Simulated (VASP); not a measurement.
# InAg3P2O8 (P1) in VASP: a series of runs, part 2 of 2

VASP 6.6.1. The steps go on from the part before.

## Step 3: Single point, PBEsol

Input file INCAR:

```
SYSTEM = InAg3P2O8
ALGO     = Normal         ! electronic algorithm
EDIFF    = 1E-6           ! SCF threshold, eV
ENCUT    = 520            ! plane-wave cutoff, eV
GGA      = PS             ! functional
ISIF     = 2              ! what is computed and relaxed
ISMEAR   = -1             ! smearing method
LASPH    = .TRUE.         ! aspherical terms in the spheres
LCHARG   = .FALSE.        ! write CHGCAR
LREAL    = .FALSE.        ! projectors in reciprocal space
LWAVE    = .FALSE.        ! write WAVECAR
NBANDS   = 65             ! bands
NELM     = 60             ! most SCF steps
PREC     = Accurate       ! precision mode
SIGMA    = 0.05           ! smearing width, eV
```

Input file KPOINTS:

```
k-points
0
G
  2 2 1
  0 0 0
```

Input file POSCAR:

```
InAg3P2O8
1.0
    4.4644980000     -2.8330230000      0.0000000000
    4.4644980000      2.8330230000      0.0000000000
   -0.5506020000      0.0000000000      7.5116630000
In Ag P O
1 3 2 8
Direct
    0.0087138806      0.0017954758      0.0171067312
    0.3456884522      0.3061900083      0.3681608187
    0.7410656513      0.6327008410      0.6773999313
    0.0931408298     -0.0154357684      0.4655160914
    0.6991401978      0.6625714865      0.2273131795
    0.3782538637      0.3358962831      0.8136946506
    0.3077162171      0.1988925330      0.6274110007
    0.7937868432      0.7564062783      0.0654448955
    0.2465080166      0.6612593265      0.8048018129
    0.3582863468      0.8271847638      0.2234525164
    0.2357356473      0.2296996921      0.9482986657
    0.6973103593      0.1944199839      0.8304153155
    0.7220457005      0.3621827555      0.1956690549
    0.8087848718      0.7482135316      0.4148482167
```

Potentials or basis: VASP PAW PBE potentials, release 64 (In_d, Ag, P, O).

Command:

```bash
> cat potpaw_PBE.64/In_d/POTCAR potpaw_PBE.64/Ag/POTCAR potpaw_PBE.64/P/POTCAR potpaw_PBE.64/O/POTCAR > POTCAR
> mpirun -np 1 vasp_std > vasp.out
```

OUTCAR:

```text
SYSTEM = InAg3P2O8
   EDIFF = 1E-6
   ENCUT = 520
   GGA = PS
   ISIF = 2
   ISMEAR = -1
   LASPH = .TRUE.
   LREAL = .FALSE.
   NELM = 60
   PREC = Accurate

 ion  position               nearest neighbor table
   1  0.009  0.002  0.017-  12 2.05   8 2.11  11 2.13  10 2.25  13 2.28   9 2.31   6 3.36   4 3.38
                             5 3.40   5 3.49   3 3.69   2 3.75
   2  0.346  0.306  0.368-   7 2.11  13 2.57  10 2.67   4 2.72   5 3.25   5 3.27   4 3.30   1 3.75

   3  0.741  0.633  0.677-  14 2.20  12 2.75   9 2.78   6 3.18   6 3.19   4 3.47   4 3.47   1 3.69

   4  0.093  0.985  0.466-   7 2.19  10 2.26  14 2.33   2 2.72   2 3.30   1 3.38   3 3.47   3 3.47

   5  0.699  0.663  0.227-   8 1.53  13 1.55  14 1.61  10 1.63   2 3.25   2 3.27   1 3.40   1 3.49

   6  0.378  0.336  0.814-  12 1.53  11 1.56   9 1.56   7 1.63   3 3.18   3 3.19   1 3.36
   7  0.308  0.199  0.627-   6 1.63   2 2.11   4 2.19
   8  0.794  0.756  0.065-   5 1.53   1 2.11
   9  0.247  0.661  0.805-   6 1.56   1 2.31   3 2.78
  10  0.358  0.827  0.223-   5 1.63   1 2.25   4 2.26   2 2.67
  11  0.236  0.230  0.948-   6 1.56   1 2.13
  12  0.697  0.194  0.830-   6 1.53   1 2.05   3 2.75
  13  0.722  0.362  0.196-   5 1.55   1 2.28   2 2.57
  14  0.809  0.748  0.415-   5 1.61   3 2.20   4 2.33

  LATTYP: Found a base centered monoclinic cell.
 ALAT       =     8.9289960000
 B/A-ratio  =     0.6345669771
 C/A-ratio  =     0.8435232163
 COS(beta)  =    -0.0731034909

  Lattice vectors:

 A1 = (   4.4644980000,  -2.8330230000,   0.0000000000)
 A2 = (   4.4644980000,   2.8330230000,   0.0000000000)
 A3 = (  -0.5506020000,   0.0000000000,   7.5116630000)

Analysis of symmetry for initial positions (statically):
=====================================================================
[... 156 lines left out ...]
   LEPSILON=     F    determine dielectric tensor
   LRPA    =     F    only Hartree local field effects (RPA)
 non-spin polarized calculation
  energy-cutoff  :      520.00
  volume of cell :      190.02
 maximum number of plane-waves:      5130
 NGX is ok and might be reduce to    40
   NGX = 19   NGY = 19   NGZ = 27

 number of electron     104.0000000 magnetization

 Free energy of the ion-electron system (eV)
  ---------------------------------------------------
  ext. energy  EPLUGINS =         0.00000000
  ---------------------------------------------------
  free energy    TOTEN  =       -85.10376963 eV

  energy without entropy =      -85.10374315  energy(sigma->0) =      -85.10375639

 E-fermi :   4.1800     XC(G=0): -10.6461

 val. band max:        3.6624199002   @ k =   0.5000  -0.0000   0.0000
 cond. band min:       4.6790947051   @ k =   0.0000   0.0000   0.0000
 fundamental gap:      1.0166748049
 Fermi energy:         4.1800216099

 k-point     1 :       0.0000    0.0000    0.0000
  band No.  band energies     occupation
      1     -17.2296      2.00000
      2     -16.9233      2.00000
      3     -14.9754      2.00000
      4     -14.9114      2.00000
      5     -14.8383      2.00000
      6     -14.3612      2.00000
[... 257 lines left out ...]
     63      12.1460      0.00000
     64      12.4523      0.00000
 [bands above 64 left out]

------------------------ aborting loop because EDIFF is reached ----------------------------------------

  FORCE on cell =-STRESS in cart. coord.  units (eV):
  Direction    XX          YY          ZZ          XY          YZ          ZX
  --------------------------------------------------------------------------------------
  -------------------------------------------------------------------------------------
  Total       -8.9247719     -5.3062159     -3.6112956      0.1600783     -1.1417591     -2.8501216
  in kB      -75.2521447    -44.7411022    -30.4498249      1.3497526     -9.6271166    -24.0317366
  external PRESSURE =     -50.1476906 kB  Pullay stress =       0.0000000 kB

 VOLUME and BASIS-vectors are now :
 -----------------------------------------------------------------------------
  energy-cutoff  :      520.00
  volume of cell :      190.02
      direct lattice vectors                 reciprocal lattice vectors
     4.464498000 -2.833023000  0.000000000     0.111994674 -0.176489919  0.008209166
     4.464498000  2.833023000  0.000000000     0.111994674  0.176489919  0.008209166
    -0.550602000  0.000000000  7.511663000     0.000000000  0.000000000  0.133126313

 POSITION                                       TOTAL-FORCE (eV/Angst)
 -----------------------------------------------------------------------------------
      0.03750     -0.01960      0.12850         0.920630     -1.026749      0.290677
      2.70760     -0.11190      2.76550         1.049904     -0.050343     -0.722960
      5.76020     -0.30700      5.08840        -0.291605      0.064825      0.358177
      4.55510      2.52542      3.49680        -0.822263      0.146024      0.569494
      5.95420     -0.10360      1.70750        -0.566753      2.478327      0.443817
      2.74030     -0.12000      6.11220        -3.887114      0.609468     -1.213156
      1.91630     -0.30830      4.71290         1.305913      0.403079      1.269828
      6.88480     -0.10590      0.49160         0.471764     -0.421318      0.379645
      3.60960      1.17500      6.04540        -0.064589     -0.498175      0.368179
      5.16950      1.32840      1.67850         0.660288     -0.172460     -0.007916
      1.55580     -0.01710      7.12330         1.209486      0.169391      0.233356
      3.52390     -1.42470      6.23780         0.878538      0.288812     -0.604295
      4.73280     -1.01950      1.46980         0.003843     -1.517782      0.649325
      6.72280     -0.17160      3.11620        -0.868041     -0.473101     -2.014170
 -----------------------------------------------------------------------------------
    total drift:                                0.000591     -0.001140      0.002035

  FREE ENERGIE OF THE ION-ELECTRON SYSTEM (eV)
  ---------------------------------------------------
  free  energy   TOTEN  =       -85.1037696255 eV

  energy  without entropy=      -85.1037431527  energy(sigma->0) =      -85.10375639
```

OSZICAR:

```text
N       E                     dE             d eps       ncg     rms          rms(c)
DAV:   1     0.108450876327E+04    0.10845E+04   -0.50649E+04   520   0.170E+03
DAV:   2     0.518444208755E+02   -0.10327E+04   -0.97478E+03   560   0.439E+02
DAV:   3    -0.888314325622E+02   -0.14068E+03   -0.13677E+03   563   0.172E+02
DAV:   4    -0.964077440775E+02   -0.75763E+01   -0.74661E+01   608   0.412E+01
DAV:   5    -0.967398889416E+02   -0.33214E+00   -0.33116E+00   744   0.836E+00    0.316E+01
DAV:   6    -0.852024734111E+02    0.11537E+02   -0.45045E+01   784   0.431E+01    0.189E+01
DAV:   7    -0.852295879741E+02   -0.27115E-01   -0.40754E+00   592   0.956E+00    0.724E+00
DAV:   8    -0.851286912869E+02    0.10090E+00   -0.40191E-01   648   0.336E+00    0.293E+00
DAV:   9    -0.851036318192E+02    0.25059E-01   -0.75118E-02   728   0.205E+00    0.649E-01
DAV:  10    -0.851035515139E+02    0.80305E-04   -0.17057E-02   592   0.849E-01    0.362E-01
DAV:  11    -0.851036616799E+02   -0.11017E-03   -0.43511E-03   720   0.358E-01    0.256E-01
DAV:  12    -0.851037199659E+02   -0.58286E-04   -0.41358E-04   648   0.149E-01    0.118E-01
DAV:  13    -0.851037732836E+02   -0.53318E-04   -0.20986E-04   624   0.704E-02    0.262E-02
DAV:  14    -0.851037673021E+02    0.59815E-05   -0.27418E-05   744   0.369E-02    0.117E-02
DAV:  15    -0.851037689766E+02   -0.16744E-05   -0.17176E-05   640   0.193E-02    0.723E-03
DAV:  16    -0.851037696255E+02   -0.64892E-06   -0.12269E-06   392   0.787E-03
   1 F= -.85103770E+02 E0= -.85103756E+02  d E =-.264727E-04
```

stdout:

```text
POSCAR found type information on POSCAR InAgP O
 POSCAR found :  4 types and      14 ions
 scaLAPACK will be used
 -----------------------------------------------------------------------------
|                                                                             |
|                                                                             |
|     You enforced a specific xc type in the INCAR file but a different       |
|     I HOPE YOU KNOW WHAT YOU ARE DOING!                                     |
|                                                                             |
 -----------------------------------------------------------------------------

 LDA part: xc-table for (Slater+PW92), standard interpolation
 POSCAR, INCAR and KPOINTS ok, starting setup
 FFT: planning ... GRIDC
 FFT: planning ... GRID_SOFT
 FFT: planning ... GRID
 WAVECAR not read
 entering main loop
```

It took 2 min on 1 thread of AMD EPYC 7R43 (Zen 3), shared host; peak memory 0.25 GiB.

Results:

* Free energy: -85.1038 eV
* Pressure: -5.0 GPa
* Largest force: 4.117 eV/Å
* Band gap on the k mesh: 1.02 eV, indirect (least direct gap 1.20 eV)

Forces in eV/Å, atoms in the order of the input:
```
In   0.921 -1.027  0.291
Ag   1.050 -0.050 -0.723
Ag  -0.292  0.065  0.358
Ag  -0.822  0.146  0.569
P   -0.567  2.478  0.444
P   -3.887  0.609 -1.213
O    1.306  0.403  1.270
O    0.472 -0.421  0.380
O   -0.065 -0.498  0.368
O    0.660 -0.172 -0.008
O    1.209  0.169  0.233
O    0.879  0.289 -0.604
O    0.004 -1.518  0.649
O   -0.868 -0.473 -2.014
```

Caveat: the k mesh is coarse (spacing up to 0.84 Å⁻¹), so the values aren't converged; the PAW data sets were made with another functional, which shifts forces and pressure a little; spin-orbit coupling is left out, which moves the levels of the heavy elements; an odd mesh through Γ misses points on the zone boundary, where band edges often lie. A hybrid or GW would open this gap; PBEsol tends to underestimate it.

## Step 4: Single point, PBEsol

Input file INCAR:

```
SYSTEM = InAg3P2O8
PREC     = Accurate       ! precision mode
ENCUT    = 520            ! plane-wave cutoff, eV
EDIFF    = 1E-6           ! SCF threshold, eV
ISMEAR   = -1             ! smearing method
SIGMA    = 0.05           ! smearing width, eV
LREAL    = .FALSE.        ! projectors in reciprocal space
LASPH    = .TRUE.         ! aspherical terms in the spheres
NELM     = 60             ! most SCF steps
ALGO     = Normal         ! electronic algorithm
ISIF     = 2              ! what is computed and relaxed
LWAVE    = .FALSE.        ! write WAVECAR
LCHARG   = .FALSE.        ! write CHGCAR
GGA      = PS             ! functional
NBANDS   = 65             ! bands
```

Input file KPOINTS:

```
Automatic mesh
0
G
  2 2 1
  0 0 0
```

Input file POSCAR:

```
InAg3P2O8
1.0
    4.4644980000     -2.8330230000      0.0000000000
    4.4644980000      2.8330230000      0.0000000000
   -0.5506020000      0.0000000000      7.5116630000
In Ag P O
1 3 2 8
Direct
    0.0311335812     -0.0053645341      0.0347725930
    0.2860621548      0.3706008261      0.3399380404
    0.7652306244      0.6320160335      0.7281210565
    0.1196669294     -0.0305259918      0.4598049726
    0.7255397973      0.6379654994      0.2552963305
    0.3640648532      0.3598996911      0.8280722924
    0.3074812115      0.2512162253      0.6385802984
    0.8398612233      0.7386266057      0.0878234287
    0.2872268483      0.6765989078      0.8521548424
    0.3967948199      0.8331484958      0.2231729512
    0.2335707810      0.2608914204      0.9836969523
    0.6978097084      0.2272875842      0.8514226477
    0.7557100194      0.3403939419      0.2371112762
    0.8666179677      0.6675726369      0.4465855297
```

Potentials or basis: VASP PAW PBE potentials, release 64 (In_d, Ag, P, O).

Command:

```bash
> cat potpaw_PBE.64/In_d/POTCAR potpaw_PBE.64/Ag/POTCAR potpaw_PBE.64/P/POTCAR potpaw_PBE.64/O/POTCAR > POTCAR
> mpirun -np 1 vasp_std > vasp.out
```

OUTCAR:

```text
SYSTEM = InAg3P2O8
   PREC = Accurate
   ENCUT = 520
   EDIFF = 1E-6
   ISMEAR = -1
   LREAL = .FALSE.
   LASPH = .TRUE.
   NELM = 60
   ISIF = 2
   GGA = PS

 ion  position               nearest neighbor table
   1  0.031  0.995  0.035-   8 2.07   9 2.14  12 2.14  11 2.16  10 2.21  13 2.33   4 3.21   6 3.38
                             5 3.45   3 3.51   2 3.52
   2  0.286  0.371  0.340-  14 2.26   7 2.36  13 2.58  11 2.73   5 2.74  10 2.74   4 2.83   4 3.00
                             1 3.52
   3  0.765  0.632  0.728-  14 2.26  12 2.55   9 2.66   8 2.77   6 2.94   6 3.17   1 3.51
   4  0.120  0.969  0.460-  10 2.26   7 2.42  14 2.48  13 2.68   2 2.83   2 3.00   1 3.21
   5  0.726  0.638  0.255-  13 1.51  14 1.61  10 1.61   8 1.64   2 2.74   1 3.45
   6  0.364  0.360  0.828-   9 1.55   7 1.56  12 1.60  11 1.61   3 2.94   3 3.17   1 3.38
   7  0.307  0.251  0.639-   6 1.56   2 2.36   4 2.42
   8  0.840  0.739  0.088-   5 1.64   1 2.07   3 2.77
   9  0.287  0.677  0.852-   6 1.55   1 2.14   3 2.66
  10  0.397  0.833  0.223-   5 1.61   1 2.21   4 2.26   2 2.74
  11  0.234  0.261  0.984-   6 1.61   1 2.16   2 2.73
[... 471 lines left out ...]

  FORCE on cell =-STRESS in cart. coord.  units (eV):
  Direction    XX          YY          ZZ          XY          YZ          ZX
  --------------------------------------------------------------------------------------
  -------------------------------------------------------------------------------------
  Total       -8.9116304     -1.5180009    -10.6781838      2.1412780      1.7942381      2.6329692
  in kB      -75.1413382    -12.7995228    -90.0366128     18.0548889     15.1287079     22.2007447
  external PRESSURE =     -59.3258246 kB  Pullay stress =       0.0000000 kB

 VOLUME and BASIS-vectors are now :
 -----------------------------------------------------------------------------
  energy-cutoff  :      520.00
  volume of cell :      190.02
      direct lattice vectors                 reciprocal lattice vectors
     4.464498000 -2.833023000  0.000000000     0.111994674 -0.176489919  0.008209166
     4.464498000  2.833023000  0.000000000     0.111994674  0.176489919  0.008209166
    -0.550602000  0.000000000  7.511663000     0.000000000  0.000000000  0.133126313

 POSITION                                       TOTAL-FORCE (eV/Angst)
 -----------------------------------------------------------------------------------
      4.56040      2.72962      0.26120         0.764263      0.552028     -0.586406
      2.74450      0.23950      2.55350         0.582853     -0.956090     -0.274998
      5.83710     -0.37740      5.46940        -0.301756      0.057964      0.304354
      4.60930      2.40752      3.45390        -0.159548      0.075770      0.756322
      5.94680     -0.24810      1.91770         2.581295      2.359417     -1.564191
      2.77620     -0.01180      6.22020        -1.404336     -2.364834      1.166047
      2.14270     -0.15940      4.79680         0.137183      0.606949      0.846020
      6.99880     -0.28680      0.65970        -1.595978     -0.187041      2.541642
      3.83380      1.10310      6.40110        -0.212812      0.662434     -0.731555
      5.36820      1.23620      1.67640         0.313716     -0.731824      1.551638
      1.66590      0.07740      7.38920         1.321137     -0.313830     -1.538872
      3.66130     -1.33300      6.39560        -0.414799      0.233918     -0.258341
      4.76300     -1.17660      1.78110        -1.316220     -1.546189     -0.380973
      6.60350     -0.56390      3.35460        -0.294999      1.551328     -1.830687
 -----------------------------------------------------------------------------------
    total drift:                               -0.001316     -0.000908      0.000558

  FREE ENERGIE OF THE ION-ELECTRON SYSTEM (eV)
  ---------------------------------------------------
  free  energy   TOTEN  =       -84.7663476778 eV

  energy  without entropy=      -84.7663293103  energy(sigma->0) =      -84.76633849
```

OSZICAR:

```text
N       E                     dE             d eps       ncg     rms          rms(c)
DAV:   1     0.107722699852E+04    0.10772E+04   -0.50257E+04   520   0.170E+03
DAV:   2     0.525282077221E+02   -0.10247E+04   -0.96612E+03   552   0.439E+02
DAV:   3    -0.886558835463E+02   -0.14118E+03   -0.13751E+03   587   0.170E+02
DAV:   4    -0.960504687886E+02   -0.73946E+01   -0.72912E+01   624   0.407E+01
DAV:   5    -0.963444278603E+02   -0.29396E+00   -0.29309E+00   704   0.788E+00    0.305E+01
DAV:   6    -0.848987819803E+02    0.11446E+02   -0.44868E+01   800   0.419E+01    0.181E+01
DAV:   7    -0.849002252001E+02   -0.14432E-02   -0.39438E+00   592   0.946E+00    0.697E+00
DAV:   8    -0.847913758918E+02    0.10885E+00   -0.39163E-01   656   0.323E+00    0.275E+00
DAV:   9    -0.847650448163E+02    0.26331E-01   -0.61983E-02   752   0.205E+00    0.475E-01
DAV:  10    -0.847661794755E+02   -0.11347E-02   -0.18153E-02   584   0.800E-01    0.354E-01
DAV:  11    -0.847661811834E+02   -0.17079E-05   -0.23709E-03   744   0.289E-01    0.244E-01
DAV:  12    -0.847662880176E+02   -0.10683E-03   -0.46123E-04   680   0.139E-01    0.105E-01
DAV:  13    -0.847663409584E+02   -0.52941E-04   -0.11986E-04   608   0.682E-02    0.220E-02
DAV:  14    -0.847663444832E+02   -0.35248E-05   -0.56335E-05   672   0.424E-02    0.156E-02
DAV:  15    -0.847663454398E+02   -0.95662E-06   -0.10303E-05   592   0.172E-02    0.825E-03
DAV:  16    -0.847663475233E+02   -0.20835E-05   -0.47107E-06   552   0.110E-02    0.435E-03
DAV:  17    -0.847663476778E+02   -0.15450E-06   -0.49846E-07   384   0.455E-03
   1 F= -.84766348E+02 E0= -.84766338E+02  d E =-.183675E-04
```

stdout:

```text
POSCAR found type information on POSCAR InAgP O
 POSCAR found :  4 types and      14 ions
 scaLAPACK will be used
 -----------------------------------------------------------------------------
|                                                                             |
|                                                                             |
|     You enforced a specific xc type in the INCAR file but a different       |
|     I HOPE YOU KNOW WHAT YOU ARE DOING!                                     |
|                                                                             |
 -----------------------------------------------------------------------------

 LDA part: xc-table for (Slater+PW92), standard interpolation
 POSCAR, INCAR and KPOINTS ok, starting setup
 FFT: planning ... GRIDC
 FFT: planning ... GRID_SOFT
 FFT: planning ... GRID
 WAVECAR not read
 entering main loop
```

Run time: 1.9 min. Hardware: 1 thread of AMD EPYC 7R43 (Zen 3), shared host; peak memory 0.27 GiB.

What came out:

* Free energy: -84.7663 eV
* Pressure: -5.9 GPa
* Largest force: 3.831 eV/Å
* Band gap on the k mesh: 1.09 eV, indirect (least direct gap 1.14 eV)

Forces in eV/Å, atoms in the order of the input:
```
In   0.764  0.552 -0.586
Ag   0.583 -0.956 -0.275
Ag  -0.302  0.058  0.304
Ag  -0.160  0.076  0.756
P    2.581  2.359 -1.564
P   -1.404 -2.365  1.166
O    0.137  0.607  0.846
O   -1.596 -0.187  2.542
O   -0.213  0.662 -0.732
O    0.314 -0.732  1.552
O    1.321 -0.314 -1.539
O   -0.415  0.234 -0.258
O   -1.316 -1.546 -0.381
O   -0.295  1.551 -1.831
```

Caveat: the k mesh is coarse (spacing up to 0.84 Å⁻¹), so the values aren't converged; the PAW data sets were made with another functional, which shifts forces and pressure a little; spin-orbit coupling is left out, which moves the levels of the heavy elements; an odd mesh through Γ misses points on the zone boundary, where band edges often lie.
